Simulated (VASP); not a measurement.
# SrSnP (P4/nmm) in VASP: further runs, part 2 of 2

VASP 6.6.1.

**4. Single point, PBEsol (26.83 Å³/atom)**

This run uses another cell than the first one, of 26.83 Å³/atom.

INCAR reads:

```
PREC     = Accurate       # precision mode
ENCUT    = 520            # plane-wave cutoff, eV
EDIFF    = 1E-7           # SCF threshold, eV
ISMEAR   = 0              # smearing method
SIGMA    = 0.1            # smearing width, eV
LREAL    = F              # projectors in reciprocal space
LASPH    = T              # aspherical terms in the spheres
NELM     = 100            # most SCF steps
ALGO     = Normal         # electronic algorithm
ISIF     = 2              # what is computed and relaxed
LWAVE    = F              # write WAVECAR
LCHARG   = F              # write CHGCAR
GGA      = PS             # functional
NBANDS   = 38             # bands
```

KPOINTS reads:

```
regular mesh
0
Gamma
  8 8 4
```

POSCAR reads:

```
SrSnP
1.0
    4.2770292581      0.0000000000      0.0000000000
    0.0000000000      4.2770292581      0.0000000000
    0.0000000000      0.0000000000      8.8004471896
Sr Sn P
2 2 2
Direct
    0.0000000000      0.5000000000      0.6683509713
    0.5000000000      0.0000000000      0.3316490287
    0.5000000000      0.0000000000      0.9481430122
    0.0000000000      0.5000000000      0.0518569878
    0.0000000000      0.5000000000      0.3301270596
    0.5000000000      0.0000000000      0.6698729404
```

Potentials or basis: VASP PAW PBE potentials, release 64 (Sr_sv, Sn_d, P).

Started as:

```bash
cat potpaw_PBE.64/Sr_sv/POTCAR potpaw_PBE.64/Sn_d/POTCAR potpaw_PBE.64/P/POTCAR > POTCAR
mpirun -np 1 vasp_std > vasp.out
```

OUTCAR:

```text
PREC = Accurate
   ENCUT = 520
   EDIFF = 1E-7
   ISMEAR = 0
   LREAL = F
   LASPH = T
   NELM = 100
   ISIF = 2
   GGA = PS

 ion  position               nearest neighbor table
   1  0.000  0.500  0.668-   5 2.98   6 3.02   6 3.02   6 3.02   6 3.02   4 3.38   3 3.90   3 3.90
                             3 3.90   3 3.90   2 4.23   2 4.23   2 4.23   2 4.23
   2  0.500  0.000  0.332-   6 2.98   5 3.02   5 3.02   5 3.02   5 3.02   3 3.38   4 3.90   4 3.90
                             4 3.90   4 3.90   1 4.23   1 4.23   1 4.23   1 4.23
   3  0.500  0.000  0.948-   6 2.45   4 3.16   4 3.16   4 3.16   4 3.16   2 3.38   1 3.90   1 3.90
                             1 3.90   1 3.90
   4  0.000  0.500  0.052-   5 2.45   3 3.16   3 3.16   3 3.16   3 3.16   1 3.38   2 3.90   2 3.90
                             2 3.90   2 3.90
   5  0.000  0.500  0.330-   4 2.45   1 2.98   2 3.02   2 3.02   2 3.02   2 3.02
   6  0.500  0.000  0.670-   3 2.45   2 2.98   1 3.02   1 3.02   1 3.02   1 3.02

  LATTYP: Found a simple tetragonal cell.
 ALAT       =     4.2770292581
 C/A-ratio  =     2.0576074323

  Lattice vectors:

 A1 = (   4.2770292581,   0.0000000000,   0.0000000000)
 A2 = (   0.0000000000,   4.2770292581,   0.0000000000)
 A3 = (   0.0000000000,   0.0000000000,   8.8004471896)

Analysis of symmetry for initial positions (statically):
=====================================================================
 Subroutine PRICEL returns:
 Original cell was already a primitive cell.

 Routine SETGRP: Setting up the symmetry group for a
 simple tetragonal supercell.

 Subroutine GETGRP returns: Found 16 space group operations
 (whereof  8 operations were pure point group operations)
 out of a pool of 16 trial point group operations.

The static configuration has the point symmetry D_2d.
 The point group associated with its full space group is D_4h.

Analysis of symmetry for dynamics (positions and initial velocities):
=====================================================================
 Subroutine PRICEL returns:
 Original cell was already a primitive cell.

 Routine SETGRP: Setting up the symmetry group for a
[... 140 lines left out ...]
   GGA     = PS    functional components
   LHFCALC =     F    Hartree Fock is set to
   AEXX    =    0.0000 exact exchange contribution
   IVDW    =     0    specifies the selected vdW correction
   LEPSILON=     F    determine dielectric tensor
   LRPA    =     F    only Hartree local field effects (RPA)
 non-spin polarized calculation
 Gauss-broadening in eV      SIGMA  =   0.10
  energy-cutoff  :      520.00
  volume of cell :      160.99
 maximum number of plane-waves:      4388
 NGX is ok and might be reduce to    32
   NGX = 15   NGY = 15   NGZ = 33

 number of electron      58.0000017 magnetization

 Free energy of the ion-electron system (eV)
  ---------------------------------------------------
  ext. energy  EPLUGINS =         0.00000000
  ---------------------------------------------------
  free energy    TOTEN  =       -28.26277945 eV

  energy without entropy =      -28.25337451  energy(sigma->0) =      -28.25807698

 E-fermi :   4.9120     XC(G=0):  -9.6794

 val. band max:        4.9014369790   @ k =   0.1250   0.0000   0.0000
 cond. band min:       4.9317313181   @ k =   0.1250   0.0000   0.0000
 fundamental gap:      0.0302943392
 Fermi energy:         4.9119645905

 k-point     1 :       0.0000    0.0000    0.0000
  band No.  band energies     occupation
      1     -29.6860      2.00000
      2     -29.6725      2.00000
      3     -16.6406      2.00000
      4     -16.5607      2.00000
      5     -16.5008      2.00000
      6     -16.4578      2.00000
[... 973 lines left out ...]
     37       9.9645      0.00000
     38       9.9645      0.00000

 [... further k-points ...]

------------------------ aborting loop because EDIFF is reached ----------------------------------------

  FORCE on cell =-STRESS in cart. coord.  units (eV):
  Direction    XX          YY          ZZ          XY          YZ          ZX
  --------------------------------------------------------------------------------------
  -------------------------------------------------------------------------------------
  Total        1.6192095      1.6192095      1.5048104      0.0000000     -0.0000000      0.0000000
  in kB       16.1147826     16.1147826     14.9762531      0.0000000     -0.0000000      0.0000000
  external PRESSURE =      15.7352728 kB  Pullay stress =       0.0000000 kB

 VOLUME and BASIS-vectors are now :
 -----------------------------------------------------------------------------
  energy-cutoff  :      520.00
  volume of cell :      160.99
      direct lattice vectors                 reciprocal lattice vectors
     4.277029258  0.000000000  0.000000000     0.233807145  0.000000000  0.000000000
     0.000000000  4.277029258  0.000000000     0.000000000  0.233807145  0.000000000
     0.000000000  0.000000000  8.800447190     0.000000000  0.000000000  0.113630589

 POSITION                                       TOTAL-FORCE (eV/Angst)
 -----------------------------------------------------------------------------------
      0.00000      2.13851      5.88179         0.000000     -0.000000      0.011328
      2.13851      0.00000      2.91866         0.000000      0.000000     -0.011328
      2.13851      0.00000      8.34408        -0.000000     -0.000000     -0.013756
      0.00000      2.13851      0.45636         0.000000     -0.000000      0.013756
      0.00000      2.13851      2.90527         0.000000     -0.000000     -0.019130
      2.13851      0.00000      5.89518         0.000000      0.000000      0.019130
 -----------------------------------------------------------------------------------
    total drift:                                0.000000      0.000000     -0.000000

  FREE ENERGIE OF THE ION-ELECTRON SYSTEM (eV)
  ---------------------------------------------------
  free  energy   TOTEN  =       -28.2627794500 eV

  energy  without entropy=      -28.2533745071  energy(sigma->0) =      -28.25807698
```

OSZICAR:

```text
N       E                     dE             d eps       ncg     rms          rms(c)
DAV:   1     0.578771116546E+03    0.57877E+03   -0.26982E+04  3492   0.178E+03
DAV:   2     0.545749122476E+02   -0.52420E+03   -0.50603E+03  3462   0.503E+02
DAV:   3    -0.252093809633E+02   -0.79784E+02   -0.77882E+02  4760   0.168E+02
DAV:   4    -0.296776396839E+02   -0.44683E+01   -0.44392E+01  4728   0.385E+01
DAV:   5    -0.298922070462E+02   -0.21457E+00   -0.21427E+00  6010   0.703E+00    0.292E+01
DAV:   6    -0.282631745166E+02    0.16290E+01   -0.42578E+00  4870   0.101E+01    0.177E+01
DAV:   7    -0.283133072096E+02   -0.50133E-01   -0.17727E+00  4154   0.497E+00    0.330E+00
DAV:   8    -0.282641540494E+02    0.49153E-01   -0.48677E-01  4416   0.286E+00    0.118E+00
DAV:   9    -0.282631404454E+02    0.10136E-02   -0.78380E-02  4110   0.108E+00    0.367E-01
DAV:  10    -0.282626419626E+02    0.49848E-03   -0.77920E-03  4880   0.436E-01    0.173E-01
DAV:  11    -0.282627888456E+02   -0.14688E-03   -0.13019E-03  4284   0.152E-01    0.665E-02
DAV:  12    -0.282627751028E+02    0.13743E-04   -0.21386E-04  4958   0.710E-02    0.356E-02
DAV:  13    -0.282627802977E+02   -0.51949E-05   -0.46476E-05  4500   0.273E-02    0.693E-03
DAV:  14    -0.282627795398E+02    0.75786E-06   -0.58302E-06  4752   0.119E-02    0.238E-03
DAV:  15    -0.282627796065E+02   -0.66670E-07   -0.11728E-06  3636   0.388E-03    0.186E-03
DAV:  16    -0.282627794733E+02    0.13325E-06   -0.77791E-08  2600   0.158E-03    0.722E-04
DAV:  17    -0.282627794500E+02    0.23227E-07   -0.21725E-08  2496   0.978E-04
   1 F= -.28262779E+02 E0= -.28258077E+02  d E =-.940494E-02
```

It took 3 min on 1 thread of Intel Xeon 6975P-C (Granite Rapids), shared host; peak memory 0.42 GiB.

What came out:

| Property | Result |
| --- | --- |
| Free energy | -28.2628 eV |
| Pressure | 1.6 GPa |
| Largest force | 0.019 eV/Å |
| Band gap on the k mesh | zero (bands 29 and 30 overlap by 3.08 eV) |

Forces in eV/Å, atoms in the order of the input:
```
Sr   0.000  0.000  0.011
Sr   0.000  0.000 -0.011
Sn   0.000  0.000 -0.014
Sn   0.000  0.000  0.014
P    0.000  0.000 -0.019
P    0.000  0.000  0.019
```

Caveat: the PAW data sets were made with another functional, which shifts forces and pressure a little; spin-orbit coupling is left out, which moves the levels of the heavy elements.

**5. Single point, PBEsol**

This run uses another cell than the first one, of 27.66 Å³/atom.

INCAR reads:

```
ALGO = Normal ; EDIFF = 1E-6
ENCUT = 520 ; GGA = PS
ISIF = 2 ; ISMEAR = 0
LASPH = True ; LCHARG = True
LELF = True ; LREAL = False
LVHAR = True ; LWAVE = False
NBANDS = 38 ; NELM = 80
PREC = Accurate ; SIGMA = 0.1
```

KPOINTS reads:

```
k-points
0
Gamma
  8 8 4
```

POSCAR reads:

```
SrSnP
1.0
    4.3211963790      0.0000000000      0.0000000000
    0.0000000000      4.3211963790      0.0000000000
    0.0000000000      0.0000000000      8.8881104376
Sr Sn P
2 2 2
Direct
    0.0000000000      0.5000000000      0.6675254326
    0.5000000000      0.0000000000      0.3324745674
    0.5000000000      0.0000000000      0.9479529186
    0.0000000000      0.5000000000      0.0520470814
    0.0000000000      0.5000000000      0.3287222807
    0.5000000000      0.0000000000      0.6712777193
```

Potentials or basis: VASP PAW PBE potentials, release 64 (Sr_sv, Sn_d, P).

Started as:

```bash
cat potpaw_PBE.64/Sr_sv/POTCAR potpaw_PBE.64/Sn_d/POTCAR potpaw_PBE.64/P/POTCAR > POTCAR
mpirun -np 1 vasp_std > vasp.out
```

OUTCAR:

```text
EDIFF = 1E-6
   ENCUT = 520
   GGA = PS
   ISIF = 2
   ISMEAR = 0
   LASPH = True
   LREAL = False
   NELM = 80
   PREC = Accurate

 ion  position               nearest neighbor table
   1  0.000  0.500  0.668-   5 3.01   6 3.06   6 3.06   6 3.06   6 3.06   4 3.42   3 3.94   3 3.94
                             3 3.94   3 3.94   2 4.27   2 4.27   2 4.27   2 4.27
   2  0.500  0.000  0.332-   6 3.01   5 3.06   5 3.06   5 3.06   5 3.06   3 3.42   4 3.94   4 3.94
[... 1200 lines left out ...]
  -------------------------------------------------------------------------------------
  Total        0.1083741      0.1083741      0.0225869      0.0000000      0.0000000      0.0000000
  in kB        1.0462095      1.0462095      0.2180468      0.0000000      0.0000000      0.0000000
  external PRESSURE =       0.7701553 kB  Pullay stress =       0.0000000 kB

 VOLUME and BASIS-vectors are now :
 -----------------------------------------------------------------------------
  energy-cutoff  :      520.00
  volume of cell :      165.97
      direct lattice vectors                 reciprocal lattice vectors
     4.321196379  0.000000000  0.000000000     0.231417393  0.000000000  0.000000000
     0.000000000  4.321196379  0.000000000     0.000000000  0.231417393  0.000000000
     0.000000000  0.000000000  8.888110438     0.000000000  0.000000000  0.112509853

 POSITION                                       TOTAL-FORCE (eV/Angst)
 -----------------------------------------------------------------------------------
      0.00000      2.16060      5.93304         0.000000     -0.000000      0.008278
      2.16060      0.00000      2.95507        -0.000000      0.000000     -0.008278
      2.16060      0.00000      8.42551        -0.000000      0.000000     -0.008342
      0.00000      2.16060      0.46260         0.000000      0.000000      0.008342
      0.00000      2.16060      2.92172         0.000000     -0.000000     -0.015158
      2.16060      0.00000      5.96639        -0.000000      0.000000      0.015158
 -----------------------------------------------------------------------------------
    total drift:                                0.000000      0.000000      0.000000

  FREE ENERGIE OF THE ION-ELECTRON SYSTEM (eV)
  ---------------------------------------------------
  free  energy   TOTEN  =       -28.2892462521 eV

  energy  without entropy=      -28.2799238365  energy(sigma->0) =      -28.28458504
```

OSZICAR:

```text
N       E                     dE             d eps       ncg     rms          rms(c)
DAV:   1     0.577840099785E+03    0.57784E+03   -0.26967E+04  3482   0.176E+03
DAV:   2     0.547052151878E+02   -0.52313E+03   -0.50527E+03  3442   0.499E+02
DAV:   3    -0.250227086718E+02   -0.79728E+02   -0.77908E+02  4688   0.169E+02
DAV:   4    -0.296636181385E+02   -0.46409E+01   -0.46098E+01  4792   0.388E+01
DAV:   5    -0.298691808970E+02   -0.20556E+00   -0.20531E+00  5944   0.688E+00    0.275E+01
DAV:   6    -0.282840499157E+02    0.15851E+01   -0.42086E+00  4828   0.974E+00    0.168E+01
DAV:   7    -0.283365197571E+02   -0.52470E-01   -0.17220E+00  4146   0.484E+00    0.325E+00
DAV:   8    -0.282904402133E+02    0.46080E-01   -0.46671E-01  4390   0.276E+00    0.110E+00
DAV:   9    -0.282894304004E+02    0.10098E-02   -0.76566E-02  4150   0.105E+00    0.344E-01
DAV:  10    -0.282891149328E+02    0.31547E-03   -0.70737E-03  4880   0.405E-01    0.162E-01
DAV:  11    -0.282892488032E+02   -0.13387E-03   -0.11160E-03  4160   0.145E-01    0.609E-02
DAV:  12    -0.282892418848E+02    0.69185E-05   -0.17455E-04  4952   0.636E-02    0.353E-02
DAV:  13    -0.282892467894E+02   -0.49046E-05   -0.36619E-05  3812   0.243E-02    0.718E-03
DAV:  14    -0.282892462521E+02    0.53731E-06   -0.49757E-06  3428   0.118E-02
   1 F= -.28289246E+02 E0= -.28284585E+02  d E =-.932242E-02
```

It took 2.3 min on 1 thread of Intel Xeon 6975P-C (Granite Rapids), shared host; peak memory 0.42 GiB.

Results:

- Free energy: -28.2892 eV
- Pressure: 0.1 GPa
- Largest force: 0.015 eV/Å
- Band gap on the k mesh: zero (bands 29 and 30 overlap by 3.02 eV)

Forces on the atoms (eV/Å):
```
Sr   0.000  0.000  0.008
Sr   0.000  0.000 -0.008
Sn   0.000  0.000 -0.008
Sn   0.000  0.000  0.008
P    0.000  0.000 -0.015
P    0.000  0.000  0.015
```

Caveat: the PAW data sets were made with another functional, which shifts forces and pressure a little; spin-orbit coupling is left out, which moves the levels of the heavy elements.

**6. Summary**

| task | cell | cutoff (eV) | gap on the mesh (eV) | pressure (GPa) | largest force (eV/Å) |
| --- | --- | --- | --- | --- | --- |
| relaxation of shape and atoms at fixed volume | relaxed from a = 4.232, b = 4.232, c = 8.709 Å, 6 atoms, atomic positions A | 600 | none | 3.4 | 0.01 |
| single point | a = 4.232, b = 4.232, c = 8.710 Å, 6 atoms, atomic positions B | 520 | none | 3.3 | 0.02 |
| single point | a = 4.277, b = 4.277, c = 8.800 Å, 6 atoms, atomic positions A | 520 | none | 1.6 | 0.02 |
| single point | a = 4.321, b = 4.321, c = 8.888 Å, 6 atoms, atomic positions C | 520 | none | 0.1 | 0.02 |

Alike in all rows: level PBEsol; potentials or basis VASP PAW PBE potentials, release 64 (Sr_sv, Sn_d, P); no spin polarisation; k mesh 8 × 8 × 4; smearing gaussian 0.1 eV.

Caveats: the PAW data sets were made with another functional, which shifts forces and pressure a little; spin-orbit coupling is left out, which moves the levels of the heavy elements; the cell stands under pressure (at least some runs).

Absolute energies hang on the potentials; compare differences alone.

The gap in the log of VASP goes by the Fermi energy; the results here count the filled bands.